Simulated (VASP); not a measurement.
# CuPt (R-3m) in VASP: further runs, part 3 of 3

VASP 6.6.1.

## (5) Single point, PBEsol (13.81 Å³/atom)

This run uses another cell than the first one, of 13.81 Å³/atom.

The input, INCAR:

```
SYSTEM = CuPt
ALGO = Fast ; EDIFF = 1E-6
ENCUT = 520 ; GGA = PS
ISIF = 2 ; ISMEAR = 0
LASPH = .True. ; LCHARG = .True.
LELF = .True. ; LREAL = .False.
LVHAR = .True. ; LWAVE = .False.
NBANDS = 18 ; NELM = 80
PREC = Accurate ; SIGMA = 0.1
```

The input, KPOINTS:

```
k-points
0
Gamma
  18 18 18
  0 0 0
```

The input, POSCAR:

```
CuPt
1.0
    1.3634526522      0.7871897558      4.2876050675
   -1.3634526522      0.7871897558      4.2876050675
    0.0000000000     -1.5743795116      4.2876050675
Cu Pt
1 1
Direct
    0.0000000000      0.0000000000      0.0000000000
    0.5000000000      0.5000000000      0.5000000000
```

Potentials or basis: VASP PAW PBE potentials, release 64 (Cu, Pt).

The run is started by

```console
cat potpaw_PBE.64/Cu/POTCAR potpaw_PBE.64/Pt/POTCAR > POTCAR
mpirun -np 1 vasp_std > vasp.out
```

OUTCAR:

```text
SYSTEM = CuPt
   EDIFF = 1E-6
   ENCUT = 520
   GGA = PS
   ISIF = 2
   ISMEAR = 0
   LASPH = .True.
   LREAL = .False.
   NELM = 80
   PREC = Accurate

 ion  position               nearest neighbor table
   1  0.000  0.000  0.000-   2 2.66   2 2.66   2 2.66   2 2.66   2 2.66   2 2.66
   2  0.500  0.500  0.500-   1 2.66   1 2.66   1 2.66   1 2.66   1 2.66   1 2.66

  LATTYP: Found a trigonal (rhomboedric) cell.
 ALAT       =     4.5675188080
 COS(alpha) =     0.8217828767

  Lattice vectors:

 A1 = (   1.3634526522,   0.7871897558,   4.2876050675)
 A2 = (  -1.3634526522,   0.7871897558,   4.2876050675)
 A3 = (   0.0000000000,  -1.5743795116,   4.2876050675)

Analysis of symmetry for initial positions (statically):
=====================================================================
 Subroutine PRICEL returns:
 Original cell was already a primitive cell.

 Routine SETGRP: Setting up the symmetry group for a
 trigonal (rhombohedral) supercell.

 Subroutine GETGRP returns: Found 12 space group operations
 (whereof 12 operations were pure point group operations)
 out of a pool of 12 trial point group operations.

The static configuration has the point symmetry D_3d.

Analysis of symmetry for dynamics (positions and initial velocities):
=====================================================================
 Subroutine PRICEL returns:
 Original cell was already a primitive cell.

 Routine SETGRP: Setting up the symmetry group for a
 trigonal (rhombohedral) supercell.

 Subroutine GETGRP returns: Found 12 space group operations
 (whereof 12 operations were pure point group operations)
 out of a pool of 12 trial point group operations.

The dynamic configuration has the point symmetry D_3d.

 Subroutine INISYM returns: Found 12 space group operations
 (whereof 12 operations are pure point group operations),
 and found     1 'primitive' translations

----------------------------------------------------------------------------------------

                                     Primitive cell

  volume of cell :      27.6112

  direct lattice vectors                    reciprocal lattice vectors
     1.363452652  0.787189756  4.287605068     0.366716071  0.211723622  0.077743479
    -1.363452652  0.787189756  4.287605068    -0.366716071  0.211723622  0.077743479
     0.000000000 -1.574379512  4.287605068     0.000000000 -0.423447245  0.077743479

  length of vectors
     4.567518808  4.567518808  4.567518808     0.430524817  0.430524817  0.430524817

  position of ions in fractional coordinates (direct lattice)
     0.000000000  0.000000000  0.000000000
     0.500000000  0.500000000  0.500000000

  ion indices of the primitive-cell ions
   primitive index   ion index
                 1           1
                 2           2

----------------------------------------------------------------------------------------

 KPOINTS: k-points

Automatic generation of k-mesh.
 Grid dimensions read from file:
 generate k-points for:   18   18   18

 Generating k-lattice:

  Cartesian coordinates                     Fractional coordinates (reciprocal lattice)
     0.020373115  0.011762423  0.004319082     0.055555556  0.000000000 -0.000000000
    -0.020373115  0.011762423  0.004319082     0.000000000  0.055555556 -0.000000000
     0.000000000 -0.023524847  0.004319082    -0.000000000 -0.000000000  0.055555556

  Length of vectors
     0.023918045  0.023918045  0.023918045

  Shift w.r.t. Gamma in fractional coordinates (k-lattice)
     0.000000000  0.000000000  0.000000000

 Subroutine IBZKPT returns following result:
 ===========================================

 Found    580 irreducible k-points:

 Following reciprocal coordinates:
            Coordinates               Weight
  0.000000  0.000000  0.000000      1.000000
  0.055556  0.000000  0.000000      6.000000
  0.111111  0.000000  0.000000      6.000000
  0.166667  0.000000  0.000000      6.000000
  0.222222  0.000000  0.000000      6.000000
  0.277778  0.000000  0.000000      6.000000
[... 16 lines left out ...]
 -0.277778  0.055556  0.000000     12.000000
 -0.222222  0.055556 -0.000000     12.000000
 [... further k-points ...]
   k-points           NKPTS =    580   k-points in BZ     NKDIM =    580   number of bands    NBANDS=     18
   number of dos      NEDOS =    301   number of ions     NIONS =      2
   total plane-waves  NPLWV =  46656
   dimension x,y,z NGX =    36 NGY =   36 NGZ =   36
   dimension x,y,z NGXF=    72 NGYF=   72 NGZF=   72
   ions per type =               1   1
   NGX,Y,Z   is equivalent  to a cutoff of  13.10, 13.10, 13.10 a.u.
   NGXF,Y,Z  is equivalent  to a cutoff of  26.21, 26.21, 26.21 a.u.
 SYSTEM =  CuPt
   PREC   = accura    normal or accurate (medium, high low for compatibility)
   ISTART =      0    job   : 0-new  1-cont  2-samecut
   ICHARG =      2    charge: 1-file 2-atom 10-const
   ISPIN  =      1    spin polarized calculation?
   LNONCOLLINEAR =      F non collinear calculations
   LSORBIT =      F    spin-orbit coupling
   LASPH  =      T    aspherical Exc in radial PAW
   ENCUT  =  520.0 eV  38.22 Ry    6.18 a.u.   8.49  8.49  8.49*2*pi/ulx,y,z
   NELM   =     80;   NELMIN=  2; NELMDL= -5     # of ELM steps
   EDIFF  = 0.1E-05   stopping-criterion for ELM
   LREAL  =      F    real-space projection
   EDIFFG = 0.1E-04   stopping-criterion for IOM
   NSW    =      0    number of steps for IOM
   IBRION =     -1    ionic relax: 0-MD 1-quasi-New 2-CG
   NFREE  =      0    steps in history (QN), initial steepest desc. (CG)
   ISIF   =      2    stress and relaxation
   ISYM   =      2    0-nonsym 1-usesym 2-fastsym
   POTIM  = 0.5000    time-step for ionic-motion
   TEBEG  =    0.0;   TEEND  =   0.0 temperature during run
   PSTRESS=    0.0 pullay stress
   NELECT =      21.0000    total number of electrons
   NUPDOWN=      -1.0000    fix difference up-down
   EMIN   =  10.00;   EMAX   =-10.00  energy-range for DOS
   EFERMI =   0.00;   METHOD = LEGACY
   ISMEAR =     0;   SIGMA  =   0.10  broadening in eV -4-tet -1-fermi 0-gaus
   EFERMI_NEDOS =   21; number of points for ismear=-14 and -15
   IALGO  =     68    algorithm
   IMIX   =      4    mixing-type and parameters
     AMIX     =   0.40;   BMIX     =  1.00
     AMIX_MAG =   1.60;   BMIX_MAG =  1.00
  volume/ion in A,a.u.               =      13.81        93.16
  Fermi-wavevector in a.u.,A,eV,Ry     =   1.494351  2.823915 30.382984  2.233086
  Thomas-Fermi vector in A             =   2.606635
   LORBIT       =      0    0 simple, 1 ext, 2 COOP (PROOUT), +10 PAW based schemes
   GGA     = PS    functional components
   LHFCALC =     F    Hartree Fock is set to
   AEXX    =    0.0000 exact exchange contribution
   IVDW    =     0    specifies the selected vdW correction
   LEPSILON=     F    determine dielectric tensor
   LRPA    =     F    only Hartree local field effects (RPA)
 non-spin polarized calculation
 RMM-DIIS sequential band-by-band and
 Gauss-broadening in eV      SIGMA  =   0.10
  energy-cutoff  :      520.00
  volume of cell :       27.61
 maximum number of plane-waves:       757
 NGX is ok and might be reduce to    36
   NGX = 17   NGY = 17   NGZ = 17

 number of electron      20.9999996 magnetization

 Free energy of the ion-electron system (eV)
  ---------------------------------------------------
  ext. energy  EPLUGINS =         0.00000000
  ---------------------------------------------------
  free energy    TOTEN  =       -11.56936647 eV

  energy without entropy =      -11.56215663  energy(sigma->0) =      -11.56576155

 E-fermi :   8.9204     XC(G=0): -13.1278

 val. band max:        8.9181826553   @ k =   0.5000   0.2222   0.1111
 cond. band min:       8.9248315778   @ k =  -0.3889   0.3889   0.3889
 fundamental gap:      0.0066489225
 Fermi energy:         8.9204035046

 k-point     1 :       0.0000    0.0000    0.0000
  band No.  band energies     occupation
      1      -0.6767      2.00000
      2       2.7897      2.00000
      3       5.3054      2.00000
      4       5.3054      2.00000
      5       6.2200      2.00000
      6       6.2200      2.00000
[... 10 lines left out ...]
     17      27.5277      0.00000
     18      31.6197      0.00000

 k-point     2 :       0.0556    0.0000    0.0000
  band No.  band energies     occupation
      1      -0.5644      2.00000
      2       2.8687      2.00000
      3       5.2440      2.00000
      4       5.3835      2.00000
      5       6.1692      2.00000
      6       6.2409      2.00000
[... 10 lines left out ...]
     17      27.3786      0.00000
     18      30.8035      0.00000
[... 442 lines left out ...]
 k-point    24 :      -0.2222    0.0556   -0.0000
  band No.  band energies     occupation
      1       1.3525      2.00000
      2       3.8316      2.00000
      3       4.8002      2.00000
      4       5.0069      2.00000
      5       6.2516      2.00000
      6       6.2731      2.00000
[... 10 lines left out ...]
     17      26.6317      0.00000
     18      27.7483      0.00000

 [... further k-points ...]
[... 5 lines left out ...]
  --------------------------------------------------------------------------------------
  -------------------------------------------------------------------------------------
  Total       -1.0396825     -1.0396825     -0.9873536      0.0000000      0.0000000      0.0000000
  in kB      -60.3289551    -60.3289551    -57.2925010      0.0000000      0.0000000      0.0000000
  external PRESSURE =     -59.3168037 kB  Pullay stress =       0.0000000 kB

 VOLUME and BASIS-vectors are now :
 -----------------------------------------------------------------------------
  energy-cutoff  :      520.00
  volume of cell :       27.61
      direct lattice vectors                 reciprocal lattice vectors
     1.363452652  0.787189756  4.287605068     0.366716071  0.211723622  0.077743479
    -1.363452652  0.787189756  4.287605068    -0.366716071  0.211723622  0.077743479
     0.000000000 -1.574379512  4.287605068     0.000000000 -0.423447245  0.077743479

 POSITION                                       TOTAL-FORCE (eV/Angst)
 -----------------------------------------------------------------------------------
      0.00000      0.00000      0.00000         0.000000      0.000000     -0.000000
      0.00000      0.00000      6.43141        -0.000000     -0.000000      0.000000
 -----------------------------------------------------------------------------------
    total drift:                                0.000000      0.000000      0.000000

  FREE ENERGIE OF THE ION-ELECTRON SYSTEM (eV)
  ---------------------------------------------------
  free  energy   TOTEN  =       -11.5693664732 eV

  energy  without entropy=      -11.5621566323  energy(sigma->0) =      -11.56576155
```

It took 22 min on 1 thread of Intel Xeon 8259CL, shared host; peak memory 0.47 GiB.

Results:

```yaml
Free_energy: -11.5694 eV
Pressure: -5.9 GPa
Band_gap_on_the_k_mesh: zero (an odd number of electrons rules out a gap without spin polarisation)
```

Caveat: the cell stands under tension; the PAW data sets were made with another functional, which shifts forces and pressure a little; spin-orbit coupling is left out, which moves the levels of the heavy elements.

## (6) Single point, PBEsol (14.21 Å³/atom)

This run uses another cell than the first one, of 14.21 Å³/atom.

The input, INCAR:

```
SYSTEM = CuPt
ALGO = Fast
EDIFF = 1E-7
ENCUT = 520
GGA = PS
ISIF = 2
ISMEAR = 0
LASPH = .TRUE.
LCHARG = .FALSE.
LREAL = .FALSE.
LWAVE = .FALSE.
NBANDS = 18
NELM = 100
PREC = Accurate
SIGMA = 0.1
```

The input, KPOINTS:

```
k-points
0
G
  18 18 18
  0 0 0
```

The input, POSCAR:

```
CuPt
1.0
    1.3756152773      0.7942118507      4.3348049186
   -1.3756152773      0.7942118507      4.3348049186
    0.0000000000     -1.5884237013      4.3348049186
Cu Pt
1 1
Direct
    0.0000000000      0.0000000000      0.0000000000
    0.5000000000      0.5000000000      0.5000000000
```

Potentials or basis: VASP PAW PBE potentials, release 64 (Cu, Pt).

The run is started by

```console
cat potpaw_PBE.64/Cu/POTCAR potpaw_PBE.64/Pt/POTCAR > POTCAR
mpirun -np 1 vasp_std > vasp.out
```

Run time: 22 min. Hardware: 1 thread of Intel Xeon 8259CL, shared host; peak memory 0.48 GiB.

It converged, with:

```yaml
Free_energy: -11.5258 eV
Pressure: -11.1 GPa
Band_gap_on_the_k_mesh: zero (an odd number of electrons rules out a gap without spin polarisation)
```

Stress tensor (GPa, compression positive):
```
-11.20   0.00   0.00
  0.00 -11.20   0.00
  0.00   0.00 -10.88
```

Levels at points of the mesh, in eV from the Fermi level:
```tsv
k point	band 9	band 10	band 11	band 12	band 13	band 14
(0.00, 0.00, 0.00)	-1.64	-0.34	-0.34	-0.09	5.44	15.44
(0.50, 0.00, 0.00)	-1.31	0.47	0.96	3.28	6.24	8.37
(0.50, 0.50, 0.00)	-0.46	-0.18	0.49	1.86	4.95	8.10
(0.50, 0.50, 0.50)	-1.77	-1.77	-0.95	-0.95	12.02	15.03
```

Caveat: the cell stands under tension; the PAW data sets were made with another functional, which shifts forces and pressure a little; spin-orbit coupling is left out, which moves the levels of the heavy elements.

## (7) Summary

| cell | further INCAR settings | gap on the mesh (eV) | pressure (GPa) |
| --- | --- | --- | --- |
| a = 4.416 Å, angles 34.9°, 2 atoms | ALGO = Fast; EDIFF = 1e-07; NBANDS = 18 | none | 16.7 |
| a = 4.469 Å, angles 34.8°, 2 atoms | ALGO = Fast; EDIFF = 1e-06; NBANDS = 18 | none | 7.4 |
| a = 4.519 Å, angles 34.8°, 2 atoms | ALGO = Fast; EDIFF = 1e-06; NBANDS = 18 | none | -0.3 |
| a = 4.568 Å, angles 34.7°, 2 atoms | ALGO = Fast; EDIFF = 1e-06; NBANDS = 18 | none | -5.9 |
| a = 4.617 Å, angles 34.7°, 2 atoms | ALGO = Fast; EDIFF = 1e-07; NBANDS = 18 | none | -11.1 |

Alike in all rows: task single point; level PBEsol; potentials or basis VASP PAW PBE potentials, release 64 (Cu, Pt); no spin polarisation; k mesh 18 × 18 × 18; cutoff (eV) 520; smearing gaussian 0.1 eV.

Caveats: the PAW data sets were made with another functional, which shifts forces and pressure a little; spin-orbit coupling is left out, which moves the levels of the heavy elements; the cell stands under pressure (at least some runs); the cell stands under tension (at least some runs).

Absolute energies hang on the potentials; compare differences alone.
